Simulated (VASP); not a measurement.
Data:

```
SnTe
1.0
    0.00000     3.24079     3.24079
    3.24079     0.00000     3.24079
    3.24079     3.24079     0.00000
Sn Te
1 1
Direct
  0.00000   0.00000   0.00000
  0.50000   0.50000   0.50000
```

All values below come from RPBE GGA, VASP's PBE PAW potentials (set 64) (plane waves; VASP). Run with 520 eV cut-off, 7×7×7 Γ-centred mesh, Gaussian smearing of 0.050 eV, potentials Sn_d Te.

### Question
Give the energy at these volumes per atom, relative to the lowest: 32.03, 33.06, 34.08, 35.10, 36.12 Å³.

### Answer
14.7, 3.3, 0.0, 3.5, 12.9 meV/atom. A third-order Birch-Murnaghan fit gives B0 = 36.0 GPa and B0′ = 4.4.

Measured: bulk modulus 37.8 GPa (computed value off by -4.8 %), as given by Cormac Toher et al., Physical Review Materials (2017), arXiv:1611.05714; a 6.316 Å (computed value off by +2.6 %), as given by Ayanesh Maiti et al., Applied Physics Letters (2022), arXiv:2109.01420. The calculation is for a static lattice, while the measured bulk modulus, a hold thermal and zero-point effects, which are part of the difference.

The compound is SnTe in the rock salt structure, which distorts at low temperature. It was relaxed first, which changed the volume by +8 %.
